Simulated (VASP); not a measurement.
# Pd8S8O31 (a cell with a defect) in VASP: further runs

Pd8S8O31 (a cell with a defect) is run at these levels: HSE06; tasks: single point.

Everything below comes from runs of VASP 6.6.1. Logs are shortened: lines on timing, memory, paths and dates and some standing lists are left out, and cuts for length are marked.

## Step 1: The cell of the first run

The cell holds a defect, 47 atoms: a = 9.912 Å, b = 9.492 Å, c = 9.694 Å, α = 62.20°, β = 71.95°, γ = 59.90°.

## Step 2: Single point, HSE06

POSCAR reads:

```
Pd8S8O31
1.0
   -1.4326544700      6.3575052000      7.4682982800
    5.8860042000      0.0000000000      7.4468444100
    7.3186586700      6.3575052000     -0.0214538700
Pd S O
8 8 31
Direct
   -0.0071238600      0.5006745000      0.2614697000
    0.0050873800      0.5009556400      0.7516966300
    0.4939701200      0.0047614200      0.2504160700
    0.5014663800     -0.0018644400      0.7440945300
   -0.0018761200      0.0032436700      0.2502187900
   -0.0016001900     -0.0016817200      0.7529256800
    0.5040557100      0.4972432900      0.2480479100
    0.5235324800      0.5094395200      0.7133911100
    0.1576346700      0.0912620200      0.4135007500
    0.1618670100      0.0893183600      0.9111069700
    0.6448487200      0.5827672900      0.4500724100
    0.6685922000      0.5873349800      0.9057321300
    0.3380397900      0.4195293700      0.0732369100
    0.3427305200      0.4095384700      0.5798150900
    0.8347255600      0.9121034400      0.0940566900
    0.8407855400      0.9102097400      0.5888708200
    0.1598915400      0.0493583100      0.2815997600
    0.1587250200      0.0487500600      0.7806703600
    0.6567688700      0.5055168900      0.3378121500
    0.6821488700      0.5402548700      0.7726316000
    0.0251146600      0.2608359500      0.4194543300
    0.0342891200      0.2626632300      0.9143070900
    0.5187385700      0.7703608500      0.4121521700
    0.5334083800      0.7579993100      0.9050174500
    0.3416690000      0.4695889100      0.1970268700
    0.3549687200      0.4592844300      0.6985619700
    0.8317627800      0.9608572300      0.2215506100
    0.8363309600      0.9522218700      0.7215435900
    0.4644293700      0.2390435100      0.0838688900
    0.4708303100      0.2371734500      0.5763909500
    0.9649784200      0.7380508100      0.0979696500
    0.9737980500      0.7392786600      0.5869157000
    0.1791397200      0.4219670200      0.1035651700
    0.1885021900      0.4017566900      0.6137007100
    0.6820447700      0.9051921900      0.1145375000
    0.6891276000      0.9020790000      0.6065425500
    0.3509823200      0.5493048200      0.4220827100
    0.3666301800      0.5423871900      0.9144367300
    0.8602284400      0.0510189100      0.4372053000
    0.8574272000      0.0472163900      0.9388220000
    0.3091383300      0.1017797400      0.3904549500
    0.3174713400      0.0913299700      0.8873779500
    0.8063390500      0.5739925500      0.4269305600
    0.8192706200      0.5980899900      0.8890239800
    0.1400738600      0.9523421400      0.0649129000
    0.1398883200      0.9504365700      0.5664010400
    0.6501664200      0.4498975300      0.0609462100
```

INCAR.step1 reads:

```
SYSTEM = Pd8S8O31
ALGO = Normal
EDIFF = 1E-5
ENCUT = 520
GGA = PE
ISIF = 2
ISMEAR = -1
LASPH = .True.
LREAL = Auto
LUSENCCL = .False.
LWAVE = .True.
NBANDS = 186
NELECT = 312.0
NELM = 80
PREC = Accurate
SIGMA = 0.01
```

INCAR.step2 reads:

```
SYSTEM = Pd8S8O31
ALGO = Normal
EDIFF = 1E-6
ENCUT = 520
GGA = PE
HFSCREEN = 0.2079
ISIF = 2
ISMEAR = -1
ISTART = 1
LASPH = .True.
LCHARG = .True.
LELF = .True.
LHFCALC = .True.
LREAL = Auto
LUSENCCL = .False.
LVHAR = .True.
LWAVE = .False.
NBANDS = 186
NELECT = 312.0
NELM = 80
PREC = Accurate
PRECFOCK = Fast
SIGMA = 0.01
```

KPOINTS reads:

```
k-points
0
Gamma
  1 1 1
  0 0 0
```

Potentials or basis: VASP PAW PBE potentials, release 64 (Pd, S, O).

Command:

```console
$ cat potpaw_PBE.64/Pd/POTCAR potpaw_PBE.64/S/POTCAR potpaw_PBE.64/O/POTCAR > POTCAR
$ cp INCAR.step1 INCAR
$ mpirun -np 1 vasp_gam > vasp.out
$ cp INCAR.step2 INCAR
$ mpirun -np 1 vasp_gam > vasp.out
```

OUTCAR:

```text
SYSTEM = Pd8S8O31
   EDIFF = 1E-6
   ENCUT = 520
   GGA = PE
   HFSCREEN = 0.2079
   ISIF = 2
   ISMEAR = -1
   ISTART = 1
   LASPH = .True.
   LHFCALC = .True.
   LREAL = Auto
   NELECT = 312.0
   NELM = 80
   PREC = Accurate
   PRECFOCK = Fast

 ion  position               nearest neighbor table
   1  0.993  0.501  0.261-  21 1.99  31 2.00  33 2.06  43 2.09
   2  0.005  0.501  0.752-  34 1.98  44 1.98  22 2.00  32 2.00  12 3.06  14 3.12
   3  0.494  0.005  0.250-  23 1.98  29 1.98  35 1.99  41 2.00   9 3.08  15 3.09
   4  0.501  0.998  0.744-  36 1.99  24 2.00  42 2.00  30 2.01  16 3.08  10 3.12
   5  0.998  0.003  0.250-  39 1.99  17 2.00  45 2.00  27 2.00  16 3.08  10 3.10
   6  0.998  0.998  0.753-  18 1.99  40 2.00  28 2.00  46 2.00   9 3.09
   7  0.504  0.497  0.248-  37 1.96  25 1.99  19 2.01  47 2.02  14 3.04
   8  0.524  0.509  0.713-  26 2.01  20 2.02  38 2.13  11 2.39
   9  0.158  0.091  0.414-  41 1.50  21 1.50  46 1.50  17 1.50   3 3.08   6 3.09
  10  0.162  0.089  0.911-  45 1.49  42 1.50  18 1.50  22 1.50   5 3.10   4 3.12
  11  0.645  0.583  0.450-  43 1.51  23 1.52  19 1.52   8 2.39
  12  0.669  0.587  0.906-  47 1.50  24 1.50  20 1.50  44 1.50   2 3.06
  13  0.338  0.420  0.073-  38 1.48  25 1.50  33 1.50  29 1.51
  14  0.343  0.410  0.580-  26 1.49  34 1.49  30 1.49  37 1.50   7 3.04   2 3.12
  15  0.835  0.912  0.094-  31 1.49  35 1.50  40 1.50  27 1.50   3 3.09
  16  0.841  0.910  0.589-  39 1.50  32 1.50  36 1.50  28 1.50   4 3.08   5 3.08
  17  0.160  0.049  0.282-   9 1.50   5 2.00
  18  0.159  0.049  0.781-  10 1.50   6 1.99
  19  0.657  0.506  0.338-  11 1.52   7 2.01
  20  0.682  0.540  0.773-  12 1.50   8 2.02
  21  0.025  0.261  0.419-   9 1.50   1 1.99
  22  0.034  0.263  0.914-  10 1.50   2 2.00
[... 23 lines left out ...]
  46  0.140  0.950  0.566-   9 1.50   6 2.00
  47  0.650  0.450  0.061-  12 1.50   7 2.02

  LATTYP: Found a base centered monoclinic cell.
 ALAT       =    14.6373802296
 B/A-ratio  =     0.8686670839
 C/A-ratio  =     0.6484855981
 COS(beta)  =    -0.6177906543

  Lattice vectors:

 A1 = (  -7.3186586700,   6.3575052000,   0.0214538700)
 A2 = (  -7.3186586700,  -6.3575052000,   0.0214538700)
 A3 = (   5.8860042000,   0.0000000000,   7.4468444100)

Analysis of symmetry for initial positions (statically):
=====================================================================
 Subroutine PRICEL returns:
 Original cell was already a primitive cell.

 Routine SETGRP: Setting up the symmetry group for a
 base centered monoclinic supercell.

 Subroutine GETGRP returns: Found  1 space group operations
 (whereof  1 operations were pure point group operations)
 out of a pool of  4 trial point group operations.

The static configuration has the point symmetry C_1 .

Analysis of symmetry for dynamics (positions and initial velocities):
=====================================================================
 Subroutine PRICEL returns:
 Original cell was already a primitive cell.

 Routine SETGRP: Setting up the symmetry group for a
 base centered monoclinic supercell.

 Subroutine GETGRP returns: Found  1 space group operations
 (whereof  1 operations were pure point group operations)
 out of a pool of  4 trial point group operations.

The dynamic configuration has the point symmetry C_1 .

 Subroutine INISYM returns: Found  1 space group operations
 (whereof  1 operations are pure point group operations),
 and found     1 'primitive' translations

----------------------------------------------------------------------------------------

                                     Primitive cell

  volume of cell :     694.5853

  direct lattice vectors                    reciprocal lattice vectors
    -1.432654470  6.357505200  7.468298280    -0.068160603  0.078647203  0.053874309
     5.886004200  0.000000000  7.446844410     0.068553335 -0.078647203  0.080100341
     7.318658670  6.357505200 -0.021453870     0.068160603  0.078647203 -0.053874309

  length of vectors
[... 49 lines left out ...]
   IMIX   =      1    mixing-type and parameters
     AMIX     =   0.40;   BMIX     =  1.00
     AMIX_MAG =   1.60;   BMIX_MAG =  1.00
  volume/ion in A,a.u.               =      14.78        99.73
  Fermi-wavevector in a.u.,A,eV,Ry     =   1.253770  2.369282 21.387528  1.571939
  Thomas-Fermi vector in A             =   2.387607
   LORBIT       =      0    0 simple, 1 ext, 2 COOP (PROOUT), +10 PAW based schemes
   GGA     = PE    functional components
   LHFCALC =     T    Hartree Fock is set to
   PRECFOCK=fast      Normal, Fast or Accurate (Low or Medium for compatibility)
   ENCUT4O =  -1.0   cutoff for four orbital integrals eV
   NKREDX  =     1    reduce k-point grid by
   NKREDY  =     1    reduce k-point grid by
   NKREDZ  =     1    reduce k-point grid by
   AEXX    =    0.2500 exact exchange contribution
   HFSCREEN=    0.2079 screening length (either q_TF or 0.3 A-1)
   HFSCREENC=   0.2079 screening length for correlation (either q_TF or 0.3 A-1)
   ENCUTFOCK=  -1.0 apply spherical cutoff to Coloumb kernel
   IVDW    =     0    specifies the selected vdW correction
   LEPSILON=     F    determine dielectric tensor
   LRPA    =     F    only Hartree local field effects (RPA)
 non-spin polarized calculation
  energy-cutoff  :      520.00
  volume of cell :      694.59
 maximum number of plane-waves:      9344
 NGX is ok and might be reduce to    80
  NGX = 40; NGY = 40; NGZ = 40

 number of electron     311.9999984 magnetization

 Free energy of the ion-electron system (eV)
  ---------------------------------------------------
  ext. energy  EPLUGINS =         0.00000000
  ---------------------------------------------------
  free energy    TOTEN  =      -359.81985020 eV

  energy without entropy =     -359.81985020  energy(sigma->0) =     -359.81985020

 E-fermi :   0.2612     XC(G=0):  -7.3920

 val. band max:        0.0467540971   @ k =   0.0000   0.0000   0.0000
 cond. band min:       0.4756531419   @ k =   0.0000   0.0000   0.0000
 fundamental gap:      0.4288990448
 Fermi energy:         0.2611804370

 k-point     1 :       0.0000    0.0000    0.0000
  band No.  band energies     occupation
      1     -25.7701      2.00000
      2     -25.6779      2.00000
      3     -25.6108      2.00000
      4     -25.5696      2.00000
      5     -25.5467      2.00000
      6     -25.5065      2.00000
[... 160 lines left out ...]
    167       7.8189      0.00000
    168       7.9708      0.00000
 [bands above 168 left out]

------------------------ aborting loop because EDIFF is reached ----------------------------------------

  FORCE on cell =-STRESS in cart. coord.  units (eV):
  Direction    XX          YY          ZZ          XY          YZ          ZX
  --------------------------------------------------------------------------------------
  -------------------------------------------------------------------------------------
  Total      -42.4944482    -33.3992812    -40.5233949     -0.6993249     -0.7977654      6.0998160
  in kB      -98.0205638    -77.0410375    -93.4739992     -1.6131099     -1.8401796     14.0702475
  external PRESSURE =     -89.5118668 kB  Pullay stress =       0.0000000 kB

 VOLUME and BASIS-vectors are now :
 -----------------------------------------------------------------------------
  energy-cutoff  :      520.00
  volume of cell :      694.59
      direct lattice vectors                 reciprocal lattice vectors
    -1.432654470  6.357505200  7.468298280    -0.068160603  0.078647203  0.053874309
     5.886004200  0.000000000  7.446844410     0.068553335 -0.078647203  0.080100341
     7.318658670  6.357505200 -0.021453870     0.068160603  0.078647203 -0.053874309

 POSITION                                       TOTAL-FORCE (eV/Angst)
 -----------------------------------------------------------------------------------
      3.43813      7.97451     11.13793        -0.073421      0.008280      0.012967
      8.44275      4.81126      3.75241         0.009327      0.005981     -0.018286
      1.15305      4.73244      3.71920         0.034861      0.032558      0.014911
     10.60238      7.91866     11.16210        -0.000668      0.001192     -0.013840
      0.42039      7.93635      7.47307         0.002250     -0.002523      0.003812
      9.95615     11.13406     14.87452        -0.005063      0.021506      0.002024
[... 39 lines left out ...]
      9.53916      4.49024      8.11033        -0.332244     -0.684575      1.031523
      2.16268      4.52090      8.20465        -0.376055     -0.728631      1.001445
 -----------------------------------------------------------------------------------
    total drift:                                0.006091      0.015108      0.015834

  FREE ENERGIE OF THE ION-ELECTRON SYSTEM (eV)
  ---------------------------------------------------
  free  energy   TOTEN  =      -359.8198501961 eV

  energy  without entropy=     -359.8198501957  energy(sigma->0) =     -359.81985020
```

Run time: 6.9 min. Hardware: 1 × NVIDIA H100 80GB with 1 thread of Intel Xeon Platinum 8481C at 2.70GHz (Sapphire Rapids), shared host; peak memory 1.6 GiB.

What came out:

```
Free energy   : -359.8199 eV
Largest force : 1.428 eV/Å
```

Forces on the atoms (eV/Å):
```
Pd  -0.073  0.008  0.013
Pd   0.009  0.006 -0.018
Pd   0.035  0.033  0.015
Pd  -0.001  0.001 -0.014
Pd   0.002 -0.003  0.004
Pd  -0.005  0.022  0.002
Pd   0.033 -0.008 -0.075
Pd   0.289  0.135 -0.113
S    0.054  0.127 -0.046
S   -0.044  0.097 -0.003
S   -0.791 -0.588  1.033
S    0.177  0.315  0.094
S    0.012 -0.085 -0.074
S   -0.012 -0.291 -0.091
S   -0.063 -0.137  0.049
S    0.024 -0.093  0.006
O    1.064  0.687  0.286
O    1.074  0.721  0.295
O    1.006  0.456  0.362
O    1.012  0.457  0.086
O   -1.104  0.641 -0.211
O   -1.062  0.635 -0.297
O   -0.896  0.836 -0.371
O   -1.106  0.695 -0.254
O   -1.013 -0.619 -0.200
O   -1.040 -0.639 -0.328
O   -1.073 -0.649 -0.330
O   -1.090 -0.698 -0.250
O    1.011 -0.728  0.307
O    1.107 -0.627  0.346
O    1.090 -0.696  0.265
O    1.059 -0.691  0.253
O   -0.406  0.629  0.956
O   -0.414  0.671  1.087
O   -0.295  0.681  0.984
O   -0.300  0.668  1.009
O    0.321  0.797 -0.918
O    0.361  0.699 -0.920
O    0.293  0.658 -1.018
O    0.369  0.675 -1.017
O    0.291 -0.646 -1.000
O    0.383 -0.657 -1.003
O    0.469 -0.722 -0.924
O    0.282 -0.699 -1.020
O   -0.330 -0.660  1.013
O   -0.332 -0.685  1.032
O   -0.376 -0.729  1.001
```

Caveat: the k points lie up to 0.83 Å⁻¹ apart, too coarse for converged energies, forces and pressures; the cell carries a net charge on a neutralising background, which shifts energy and pressure; the cell is charged against a uniform background, so pressure and absolute levels hang on convention; the PAW data sets were made with another functional, which shifts forces and pressure a little.

## Step 3: Single point, HSE06

POSCAR reads:

```
Pd8S8O31
1.0
   -1.4326544700      6.3575052000      7.4682982800
    5.8860042000      0.0000000000      7.4468444100
    7.3186586700      6.3575052000     -0.0214538700
Pd S O
8 8 31
Direct
    0.0064596400      0.4962372300      0.2579498200
    0.0020164400      0.4974172100      0.7444659100
    0.4933513600      0.0178270200      0.2510746000
    0.5013333600     -0.0026604500      0.7459169400
    0.0028057600      0.0016416800      0.2515107900
   -0.0027489800     -0.0042703500      0.7538180500
    0.4989605200      0.5012402800      0.2465345200
    0.5005278800      0.4898937600      0.7522855900
    0.1595992600      0.0915956200      0.4159782500
    0.1617545900      0.0874161600      0.9107901800
    0.6694474200      0.6321412100      0.3662857200
    0.6617335300      0.5826024500      0.9037868900
    0.3332957400      0.4219552600      0.0834586500
    0.3412753800      0.4106416300      0.5903647900
    0.8409409400      0.9050774100      0.0962288400
    0.8405061100      0.9079094300      0.5872243400
    0.1636747000      0.0509283400      0.2829294700
    0.1593018200      0.0445659800      0.7818673100
    0.6699099400      0.5356639400      0.2840379700
    0.6714956700      0.5233718500      0.7794951200
    0.0271919400      0.2621522000      0.4222330700
    0.0332778700      0.2608914900      0.9131163200
    0.5250389000      0.7694100000      0.4064200000
    0.5274640500      0.7549479400      0.8964121200
    0.3321957000      0.4616801300      0.2171671000
    0.3260905900      0.4648857300      0.7191108500
    0.8412138100      0.9497438600      0.2239825600
    0.8388553700      0.9440959100      0.7224457100
    0.4657053100      0.2513718000      0.0769489400
    0.4782261500      0.2395883400      0.5966933000
    0.9699853600      0.7345116000      0.0901309500
    0.9696624700      0.7368778100      0.5796240600
    0.1829017500      0.4075263000      0.1096143000
    0.1914123000      0.4038229500      0.6013036700
    0.6860580200      0.8860745200      0.1342503700
    0.6866099000      0.9051175600      0.6034546100
    0.3713884600      0.5470464600      0.4380092700
    0.3470794000      0.5646002000      0.9322494600
    0.8625790600      0.0499261100      0.4377971100
    0.8461268400      0.0447760100      0.9406882800
    0.3087705500      0.1080268400      0.3930985300
    0.3165064200      0.0905714100      0.8883241200
    0.8203816600      0.5936032500      0.4034590400
    0.8126378900      0.5915225300      0.8846691700
    0.1404750100      0.9505382300      0.0652961300
    0.1433914200      0.9497267300      0.5673734700
    0.6371253800      0.4491923500      0.0602245800
```

INCAR.step1 reads:

```
SYSTEM = Pd8S8O31
PREC = Accurate ; ENCUT = 520
EDIFF = 1E-5 ; ISMEAR = -1
SIGMA = 0.01 ; LREAL = Auto
LASPH = .TRUE. ; NELM = 80
ALGO = Normal ; ISIF = 2
LWAVE = .TRUE. ; NBANDS = 186
GGA = PE ; NELECT = 312.0
LUSENCCL = .FALSE.
```

INCAR.step2 reads:

```
SYSTEM = Pd8S8O31
PREC = Accurate ; ENCUT = 520
EDIFF = 1E-7 ; ISMEAR = -1
SIGMA = 0.01 ; LREAL = Auto
LASPH = .TRUE. ; NELM = 80
ALGO = Normal ; ISIF = 2
LWAVE = .FALSE. ; LCHARG = .TRUE.
GGA = PE ; LHFCALC = .TRUE.
HFSCREEN = 0.2079 ; PRECFOCK = Fast
LELF = .TRUE. ; LVHAR = .TRUE.
NBANDS = 186 ; ISTART = 1
NELECT = 312.0 ; LUSENCCL = .FALSE.
```

KPOINTS reads:

```
Automatic mesh
0
G
  1 1 1
  0 0 0
```

Potentials or basis: VASP PAW PBE potentials, release 64 (Pd, S, O).

Command:

```console
$ cat potpaw_PBE.64/Pd/POTCAR potpaw_PBE.64/S/POTCAR potpaw_PBE.64/O/POTCAR > POTCAR
$ cp INCAR.step1 INCAR
$ mpirun -np 1 vasp_gam > vasp.out
$ cp INCAR.step2 INCAR
$ mpirun -np 1 vasp_gam > vasp.out
```

Run time: 9.4 min. Hardware: 1 × NVIDIA H100 80GB with 1 thread of Intel Xeon Platinum 8481C at 2.70GHz (Sapphire Rapids), shared host; peak memory 1.6 GiB.

Results (log left out):

* Free energy: -359.5019 eV
* Largest force: 2.627 eV/Å

Forces in eV/Å, atoms in the order of the input:
```
Pd  -0.378  0.113  0.153
Pd   0.017  0.048  0.004
Pd   0.176 -0.375  0.301
Pd   0.014  0.000 -0.027
Pd  -0.003  0.012  0.029
Pd  -0.035  0.047  0.016
Pd  -0.156 -0.315 -0.303
Pd   0.345 -0.027 -0.203
S   -0.143 -0.038 -0.305
S    0.103  0.108  0.019
S   -0.632 -0.741  1.264
S    0.515  0.307  0.298
S    0.194  0.032 -0.289
S   -0.328 -0.344 -0.373
S   -0.002  0.048  0.529
S   -0.112 -0.069 -0.005
O    1.220  0.796  0.378
O    1.078  0.667  0.276
O    2.070  1.184  1.103
O    0.840  0.237  0.049
O   -1.052  0.496 -0.126
O   -1.142  0.604 -0.271
O   -1.984  1.539 -0.644
O   -1.203  0.872 -0.409
O   -1.125 -0.641 -0.168
O   -0.939 -0.225 -0.001
O   -1.255 -0.835 -0.498
O   -1.068 -0.696 -0.216
O    1.099 -0.533  0.236
O    1.196 -0.850  0.428
O    1.166 -0.573  0.181
O    1.163 -0.614  0.250
O   -0.289  0.599  1.036
O   -0.304  0.839  1.232
O   -0.228  0.522  0.534
O   -0.384  0.644  0.999
O    0.336  0.621 -0.857
O   -0.022  0.622 -0.825
O    0.377  0.603 -1.044
O    0.419  0.837 -1.128
O    0.139 -0.463 -0.809
O    0.396 -0.642 -1.024
O    0.702 -1.680 -1.622
O    0.323 -0.792 -1.254
O   -0.405 -0.648  1.007
O   -0.351 -0.701  1.153
O   -0.348 -0.591  0.924
```

Levels at points of the mesh, in eV from the Fermi level:
| k point | band 154 | band 155 | band 156 | band 157 | band 158 | band 159 |
| --- | --- | --- | --- | --- | --- | --- |
| (0.00, 0.00, 0.00) | -0.39 | -0.32 | -0.26 | 0.81 | 1.57 | 2.23 |

Caveat: the k points lie up to 0.83 Å⁻¹ apart, too coarse for converged energies, forces and pressures; the cell carries a net charge on a neutralising background, which shifts energy and pressure; the cell is charged against a uniform background, so pressure and absolute levels hang on convention; the PAW data sets were made with another functional, which shifts forces and pressure a little.
